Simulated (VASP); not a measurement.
# A VASP study of AlN (r2SCAN + rVV10): structure first, properties next

What structure does AlN take at this level, and what are its properties? The steps: relaxing cell and atoms (r2SCAN + rVV10), single point with fields (r2SCAN + rVV10), bands along the symmetry lines (r2SCAN + rVV10), density of states (r2SCAN + rVV10), field gradients at the nuclei (r2SCAN + rVV10) and vibrations at Γ (r2SCAN + rVV10). The start is a computed cell from the Materials Project.

Main program and level: VASP 6.6.1; r2SCAN with rVV10; plane waves and PAW (Al, N).

## (1) Starting point

Before any relaxation, the start is as follows. The structure is cubic, space group F-43m (No. 216). The conventional cell has a = 4.368 Å, b = 4.368 Å, c = 4.368 Å, α = 90.00°, β = 90.00°, γ = 90.00°. Nearest to Al lie 4 N at 1.89 Å. Nearest to N lie 4 Al at 1.89 Å. Farther neighbours and most contacts between anions are not listed.

## (2) Relaxing cell and atoms (r2SCAN + rVV10)

Properties are meant for the cell that this level of theory prefers, so cell and atoms are relaxed first (ISIF = 3) until forces and stress are small; EDIFFG sets the threshold. r2SCAN adds the kinetic-energy density, costs more than a GGA and is run with LASPH. LUSE_VDW switches on a nonlocal correlation term for dispersion.

INCAR

```
SYSTEM = AlN
PREC = Accurate
ENCUT = 520
EDIFF = 1E-06
NELM = 100
ISMEAR = 0
SIGMA = 0.05
LREAL = .FALSE.
ALGO = Normal
METAGGA = R2SCAN
LUSE_VDW = .TRUE.
IVDW_NL = 2
BPARAM = 11.95
CPARAM = 0.0093
LASPH = .TRUE.
NBANDS = 10
LORBIT = 11
LWAVE = .FALSE.
LCHARG = .FALSE.
KPAR = 2
IBRION = 2
NSW = 60
ISIF = 3
EDIFFG = -0.01
```

POSCAR

```
AlN
1.0
    0.0000000000      2.1839935596      2.1839935596
    2.1839935596      0.0000000000      2.1839935596
    2.1839935596      2.1839935596      0.0000000000
Al N
1 1
Direct
    0.0000000000      0.0000000000      0.0000000000
    0.7500000000      0.7500000000      0.7500000000
```

KPOINTS

```
Automatic mesh
0
Gamma
10 10 10
0 0 0
```

PAW data sets: Al and N (PBE family, release 64).

Started as:

```console
$ mpirun -np 2 vasp_std
```

What it wrote:

```text
[banner, memory and clock lines left out]
running    2 mpi-ranks, on    1 nodes
 distrk:  each k-point on    1 cores,    2 groups
 distr:  one band on    1 cores,    1 groups

 POSCAR found type information on POSCAR AlN
 POSCAR found :  2 types and       2 ions
|                                                                             |
|               ----> ADVICE to this user running VASP <----                  |
|                                                                             |
|     You have switched on vdW-DFT.                                           |
|     This routine was written and supplied by Jiri Klimes. We recommend      |
|     that you carefully read and cite the following publications:            |
|       J. Klimes, D.R. Bowler, A. Michelides                                 |
|          J. Phys.: Cond Matt. 22 022201 (2010)                              |
|       J. Klimes, D.R. Bowler, A. Michelides                                 |
|          Phys. Rev. B. 83, 195131 (2011)                                    |
|     and references therein.                                                 |
|                                                                             |

|                                                                             |
|               ----> ADVICE to this user running VASP <----                  |
|                                                                             |
|     You enforced a specific xc type in the INCAR file but a different       |
|     [... a line on the potential file left out ...]
|     I HOPE YOU KNOW WHAT YOU ARE DOING!                                     |
|                                                                             |

 LDA part: xc-table for (None), standard interpolation
 POSCAR, INCAR and KPOINTS ok, starting setup
 FFT: planning ... GRIDC
 FFT: planning ... GRID_SOFT
 FFT: planning ... GRID
 WAVECAR not read
 entering main loop
       N       E                     dE             d eps       ncg     rms          rms(c)
Total rVV10 correction in eV:      0.1455202    10.1915993
Total rVV10 correction in eV:      0.1455202    10.1915993
DAV:   1     0.489353367203E+01    0.48935E+01   -0.41107E+03   956   0.688E+02
DAV:   2    -0.223463772337E+02   -0.27240E+02   -0.26116E+02  1092   0.146E+02
DAV:   3    -0.233033020869E+02   -0.95692E+00   -0.95564E+00  1114   0.272E+01
DAV:   4    -0.233087431658E+02   -0.54411E-02   -0.54408E-02  1080   0.217E+00
DAV:   5    -0.233088123733E+02   -0.69208E-04   -0.69207E-04  1074   0.240E-01    0.884E+00
Total rVV10 correction in eV:      0.1688718    10.1915993
Total rVV10 correction in eV:      0.1688718    10.1915993
DAV:   6    -0.188680652693E+02    0.44407E+01   -0.89984E+00  1042   0.162E+01    0.361E+00
Total rVV10 correction in eV:      0.1759810    10.1915993
Total rVV10 correction in eV:      0.1759810    10.1915993
DAV:   7    -0.189753961092E+02   -0.10733E+00   -0.40674E-01  1038   0.474E+00    0.239E+00
Total rVV10 correction in eV:      0.1869824    10.1915993
Total rVV10 correction in eV:      0.1869824    10.1915993
DAV:   8    -0.189945832790E+02   -0.19187E-01   -0.38664E-02   960   0.197E+00    0.620E-01
Total rVV10 correction in eV:      0.1857434    10.1915993
Total rVV10 correction in eV:      0.1857434    10.1915993
DAV:   9    -0.189933536525E+02    0.12296E-02   -0.50719E-03  1062   0.490E-01    0.153E-01
Total rVV10 correction in eV:      0.1859568    10.1915993
Total rVV10 correction in eV:      0.1859568    10.1915993
DAV:  10    -0.189935070243E+02   -0.15337E-03   -0.39608E-04  1006   0.152E-01    0.238E-02
Total rVV10 correction in eV:      0.1859178    10.1915993
Total rVV10 correction in eV:      0.1859178    10.1915993
DAV:  11    -0.189935030183E+02    0.40059E-05   -0.36271E-05  1072   0.384E-02    0.108E-02
Total rVV10 correction in eV:      0.1859382    10.1915993
Total rVV10 correction in eV:      0.1859382    10.1915993
DAV:  12    -0.189935012470E+02    0.17713E-05   -0.32202E-06   960   0.142E-02    0.239E-03
Total rVV10 correction in eV:      0.1859395    10.1915993
Total rVV10 correction in eV:      0.1859395    10.1915993
DAV:  13    -0.189935017202E+02   -0.47313E-06   -0.12295E-07   516   0.305E-03
Total rVV10 correction in eV:      0.1859371    10.1915993
Total rVV10 correction in eV:      0.1859371    10.1915993
Total rVV10 correction in eV:      0.1859390    10.1915993
Total rVV10 correction in eV:      0.1859390    10.1915993
   1 F= -.18993502E+02 E0= -.18993502E+02  d E =-.189935E+02
 curvature:   0.00 expect dE= 0.000E+00 dE for cont linesearch  0.000E+00
 trial: gam= 0.00000 g(F)=  0.476E-45 g(S)=  0.810E-03 ort = 0.000E+00 (trialstep = 0.100E+01)
 search vector abs. value=  0.810E-03
 bond charge predicted
       N       E                     dE             d eps       ncg     rms          rms(c)
Total rVV10 correction in eV:      0.1857565    10.1915993
Total rVV10 correction in eV:      0.1857565    10.1915993
DAV:   1    -0.189947103470E+02   -0.12091E-02   -0.31206E-02   960   0.137E+00    0.242E-01
Total rVV10 correction in eV:      0.1852314    10.1915993
Total rVV10 correction in eV:      0.1852314    10.1915993
DAV:   2    -0.189934890541E+02    0.12213E-02   -0.62047E-03   974   0.473E-01    0.791E-02
Total rVV10 correction in eV:      0.1852277    10.1915993
Total rVV10 correction in eV:      0.1852277    10.1915993
DAV:   3    -0.189934652501E+02    0.23804E-04   -0.20518E-04   964   0.121E-01    0.210E-02
Total rVV10 correction in eV:      0.1852557    10.1915993
Total rVV10 correction in eV:      0.1852557    10.1915993
DAV:   4    -0.189934518662E+02    0.13384E-04   -0.52817E-06  1000   0.186E-02    0.828E-03
Total rVV10 correction in eV:      0.1852599    10.1915993
Total rVV10 correction in eV:      0.1852599    10.1915993
DAV:   5    -0.189934461393E+02    0.57269E-05   -0.89615E-07   934   0.750E-03    0.432E-03
Total rVV10 correction in eV:      0.1852578    10.1915993
Total rVV10 correction in eV:      0.1852578    10.1915993
DAV:   6    -0.189934465347E+02   -0.39539E-06   -0.23614E-08   474   0.134E-03
Total rVV10 correction in eV:      0.1852591    10.1915993
Total rVV10 correction in eV:      0.1852591    10.1915993
Total rVV10 correction in eV:      0.1852573    10.1915993
Total rVV10 correction in eV:      0.1852573    10.1915993
   2 F= -.18993447E+02 E0= -.18993447E+02  d E =0.551854E-04
 trial-energy change:    0.000055  1 .order    0.000012   -0.000810    0.000834
 step:   0.4537(harm=  0.4926)  dis= 0.00000  next Energy=   -18.993681 (dE=-0.180E-03)
 bond charge predicted
       N       E                     dE             d eps       ncg     rms          rms(c)
Total rVV10 correction in eV:      0.1853577    10.1915993
Total rVV10 correction in eV:      0.1853577    10.1915993
DAV:   1    -0.189940170170E+02   -0.57088E-03   -0.92933E-03   960   0.745E-01    0.133E-01
Total rVV10 correction in eV:      0.1856441    10.1915993
Total rVV10 correction in eV:      0.1856441    10.1915993
DAV:   2    -0.189936650795E+02    0.35194E-03   -0.18718E-03   972   0.259E-01    0.432E-02
Total rVV10 correction in eV:      0.1856453    10.1915993
Total rVV10 correction in eV:      0.1856453    10.1915993
DAV:   3    -0.189936757714E+02   -0.10692E-04   -0.60101E-05   956   0.659E-02    0.116E-02
Total rVV10 correction in eV:      0.1856300    10.1915993
Total rVV10 correction in eV:      0.1856300    10.1915993
DAV:   4    -0.189936794211E+02   -0.36497E-05   -0.15288E-06   834   0.101E-02    0.442E-03
Total rVV10 correction in eV:      0.1856276    10.1915993
Total rVV10 correction in eV:      0.1856276    10.1915993
DAV:   5    -0.189936816277E+02   -0.22066E-05   -0.24933E-07   470   0.406E-03    0.212E-03
Total rVV10 correction in eV:      0.1856290    10.1915993
Total rVV10 correction in eV:      0.1856290    10.1915993
DAV:   6    -0.189936814609E+02    0.16687E-06   -0.20747E-08   470   0.129E-03
Total rVV10 correction in eV:      0.1856283    10.1915993
Total rVV10 correction in eV:      0.1856283    10.1915993
Total rVV10 correction in eV:      0.1856294    10.1915993
Total rVV10 correction in eV:      0.1856294    10.1915993
   3 F= -.18993681E+02 E0= -.18993681E+02  d E =-.179741E-03
 curvature:  -0.24 expect dE=-0.154E-05 dE for cont linesearch -0.154E-05
 trial: gam=-0.08026 g(F)=  0.410E-46 g(S)=  0.627E-05 ort = 0.713E-04 (trialstep = 0.891E+00)
 search vector abs. value=  0.487E-07
 reached required accuracy - stopping structural energy minimisation
```

Wall time 78 s (2 MPI ranks of Intel Xeon Platinum 8259CL at 2.50GHz (Skylake/Cascade Lake), shared host); peak memory 0.4 GiB.

The logs omit lines about the potential files and the build; timing stands in the text.

From OUTCAR (step 2):

```text
ion  position               nearest neighbor table
   1  0.000  0.000  0.000-   2 1.89   2 1.89   2 1.89   2 1.89
   2  0.750  0.750  0.750-   1 1.89   1 1.89   1 1.89   1 1.89

  LATTYP: Found a face centered cubic cell.
 ALAT       =     4.3679871192

 Subroutine GETGRP returns: Found 24 space group operations
 (whereof 24 operations were pure point group operations)

The static configuration has the point symmetry T_d .

 Found     47 irreducible k-points:

   k-points           NKPTS =     47   k-points in BZ     NKDIM =     47   number of bands    NBANDS=     10

   dimension x,y,z NGX =    24 NGY =   24 NGZ =   24
   dimension x,y,z NGXF=    48 NGYF=   48 NGZF=   48

   ENCUT  =  520.0 eV  38.22 Ry    6.18 a.u.   5.74  5.74  5.74*2*pi/ulx,y,z

   NELECT =       8.0000    total number of electrons

 k-points in reciprocal lattice and weights: Automatic mesh
   0.00000000  0.00000000  0.00000000       0.001
   0.10000000  0.00000000  0.00000000       0.008
   0.20000000  0.00000000  0.00000000       0.008
   0.30000000  0.00000000  0.00000000       0.008
   0.40000000  0.00000000  0.00000000       0.008
   0.50000000  0.00000000  0.00000000       0.004
   0.10000000  0.10000000  0.00000000       0.006
   0.20000000  0.10000000  0.00000000       0.024
   0.30000000  0.10000000  0.00000000       0.024
[...]
-0.30000000  0.40000000  0.20000000       0.024
  -0.30000000  0.50000000  0.20000000       0.012

 average (electrostatic) potential at core
       1 -74.4409       2 -62.7513

 E-fermi :   5.9544

 k-point     1 :       0.0000    0.0000    0.0000
  band No.  band energies     occupation
      1     -10.0513      2.00000
      2       5.7184      2.00000
      3       5.7184      2.00000
      4       5.7184      2.00000
      5      10.6050      0.00000
      6      19.2531      0.00000
      7      19.2531      0.00000
      8      19.2531      0.00000
      9      24.2650      0.00000
    ...

 k-point     2 :       0.1000    0.0000    0.0000
  band No.  band energies     occupation
      1      -9.9037      2.00000
      2       4.9131      2.00000
      3       5.6663      2.00000
      4       5.6663      2.00000
      5      11.2664      0.00000
      6      18.8719      0.00000
      7      19.3940      0.00000
      8      19.3940      0.00000
      9      23.0261      0.00000
    ...

 k-point     3 :       0.2000    0.0000    0.0000
  band No.  band energies     occupation
      1      -9.4850      2.00000
      2       3.2813      2.00000
      3       5.5360      2.00000
      4       5.5360      2.00000
      5      12.4343      0.00000
      6      18.0762      0.00000
      7      19.2798      0.00000
      8      19.2798      0.00000
      9      22.5340      0.00000
    ...

  Total       -0.0093108     -0.0093108     -0.0093108     -0.0000000     -0.0000000     -0.0000000
  in kB       -0.7184929     -0.7184929     -0.7184929     -0.0000000     -0.0000000     -0.0000000
  external PRESSURE =      -0.7184929 kB  Pullay stress =       0.0000000 kB

  energy-cutoff  :      520.00
  volume of cell :       20.76
      direct lattice vectors                 reciprocal lattice vectors
     0.000000000  2.181464971  2.181464971    -0.229203772  0.229203772  0.229203772
     2.181464971  0.000000000  2.181464971     0.229203772 -0.229203772  0.229203772
     2.181464971  2.181464971  0.000000000     0.229203772  0.229203772 -0.229203772

 POSITION                                       TOTAL-FORCE (eV/Angst)
 -----------------------------------------------------------------------------------
      0.00000      0.00000      0.00000         0.000000     -0.000000      0.000000
      3.27220      3.27220      3.27220        -0.000000      0.000000     -0.000000
 -----------------------------------------------------------------------------------
    total drift:                                0.000001      0.000001      0.000001

  FREE ENERGIE OF THE ION-ELECTRON SYSTEM (eV)
  ---------------------------------------------------
  free  energy   TOTEN  =       -18.9936814609 eV

  energy  without entropy=      -18.9936814609  energy(sigma->0) =      -18.99368146

 reached required accuracy - stopping structural energy minimisation

 total charge
# of ion       s       p       d       tot
------------------------------------------
    1        0.370   0.457   0.000   0.827
    2        1.231   2.667   0.000   3.898
--------------------------------------------------
tot          1.601   3.124   0.000   4.725

[... 3 further parts left out ...]
```

CONTCAR:

```
AlN
   1.00000000000000
     0.0000000000000000    2.1814649710882246    2.1814649710882246
     2.1814649710882246    0.0000000000000000    2.1814649710882246
     2.1814649710882246    2.1814649710882246    0.0000000000000000
  Al              N
     1     1
Direct
     0.0000000000000000    0.0000000000000000    0.0000000000000000
     0.7500000000000000    0.7500000000000000    0.7500000000000000
```

The gap is read on the k-mesh alone, so it is an upper bound where the band edges lie off the mesh. The PAW data sets were made with PBE, which is usual practice but a small mismatch for other functionals. The run keeps the 24 symmetry operations of its start, so it cannot find a distortion of lower symmetry.

Relaxation path:

| step | energy less that of the first step (eV) | largest force (eV/Å) | pressure (GPa) | volume (Å³) |
| --- | --- | --- | --- | --- |
| 1 | 0.0000 | 0.0000 | -0.81 | 20.83 |
| 2 | 0.0001 | 0.0000 | 0.84 | 20.68 |
| 3 | -0.0002 | 0.0000 | -0.07 | 20.76 |

| conventional cell, symmetrised | before | after | change |
| --- | --- | --- | --- |
| a (Å) | 4.368 | 4.363 | -0.1 % |
| b (Å) | 4.368 | 4.363 | -0.1 % |
| c (Å) | 4.368 | 4.363 | -0.1 % |
| volume (Å³/atom) | 10.42 | 10.38 | -0.3 % |

The relaxed structure:

```xyz
2
Lattice="0.0000 2.1815 2.1815 2.1815 0.0000 2.1815 2.1815 2.1815 0.0000" Properties=species:S:1:pos:R:3 pbc="T T T"
Al    0.0000    0.0000    0.0000
N     3.2722    3.2722    3.2722
```

This step gave:

```
electrons                       : 8
bands                           : 10
irreducible k-points            : 47
symmetry operations             : 24
free energy (TOTEN)             : -18.99 eV
Fermi energy                    : 5.954 eV
pressure                        : -0.07185 GPa
metallic                        : no
valence top at k                : 0, 0, 0
conduction bottom at k          : 0.5, 0.5, 0
least direct gap at k           : 0, 0, 0
SCF cycles over all ionic steps : 25
gap on the k-mesh               : 3.894 eV
least direct gap on the k-mesh  : 4.887 eV
```

It ends with forces that vanish by symmetry and a pressure of -0.07 GPa.

(Part 1 of 4 ends here.)

[Lines on the potential files, build, host, timing and source positions are cut from VASP's logs without a mark.]

[Logs are printed without paths, hosts, clocks, repeated set-up lines and the standing remarks that a program may print on its own settings, such as how far it seeks lower states.]

[Hosts, paths, dates, database ids (printed as entryN), source tags and the programs' standing remarks are cut or masked in the printed files.]

[A measured line is paired with the nearest computed mode of its activity, which favours agreement.]

[In band tables of VASP the shares of atoms and orbitals are scaled to a sum of 1 inside the atoms' spheres.]
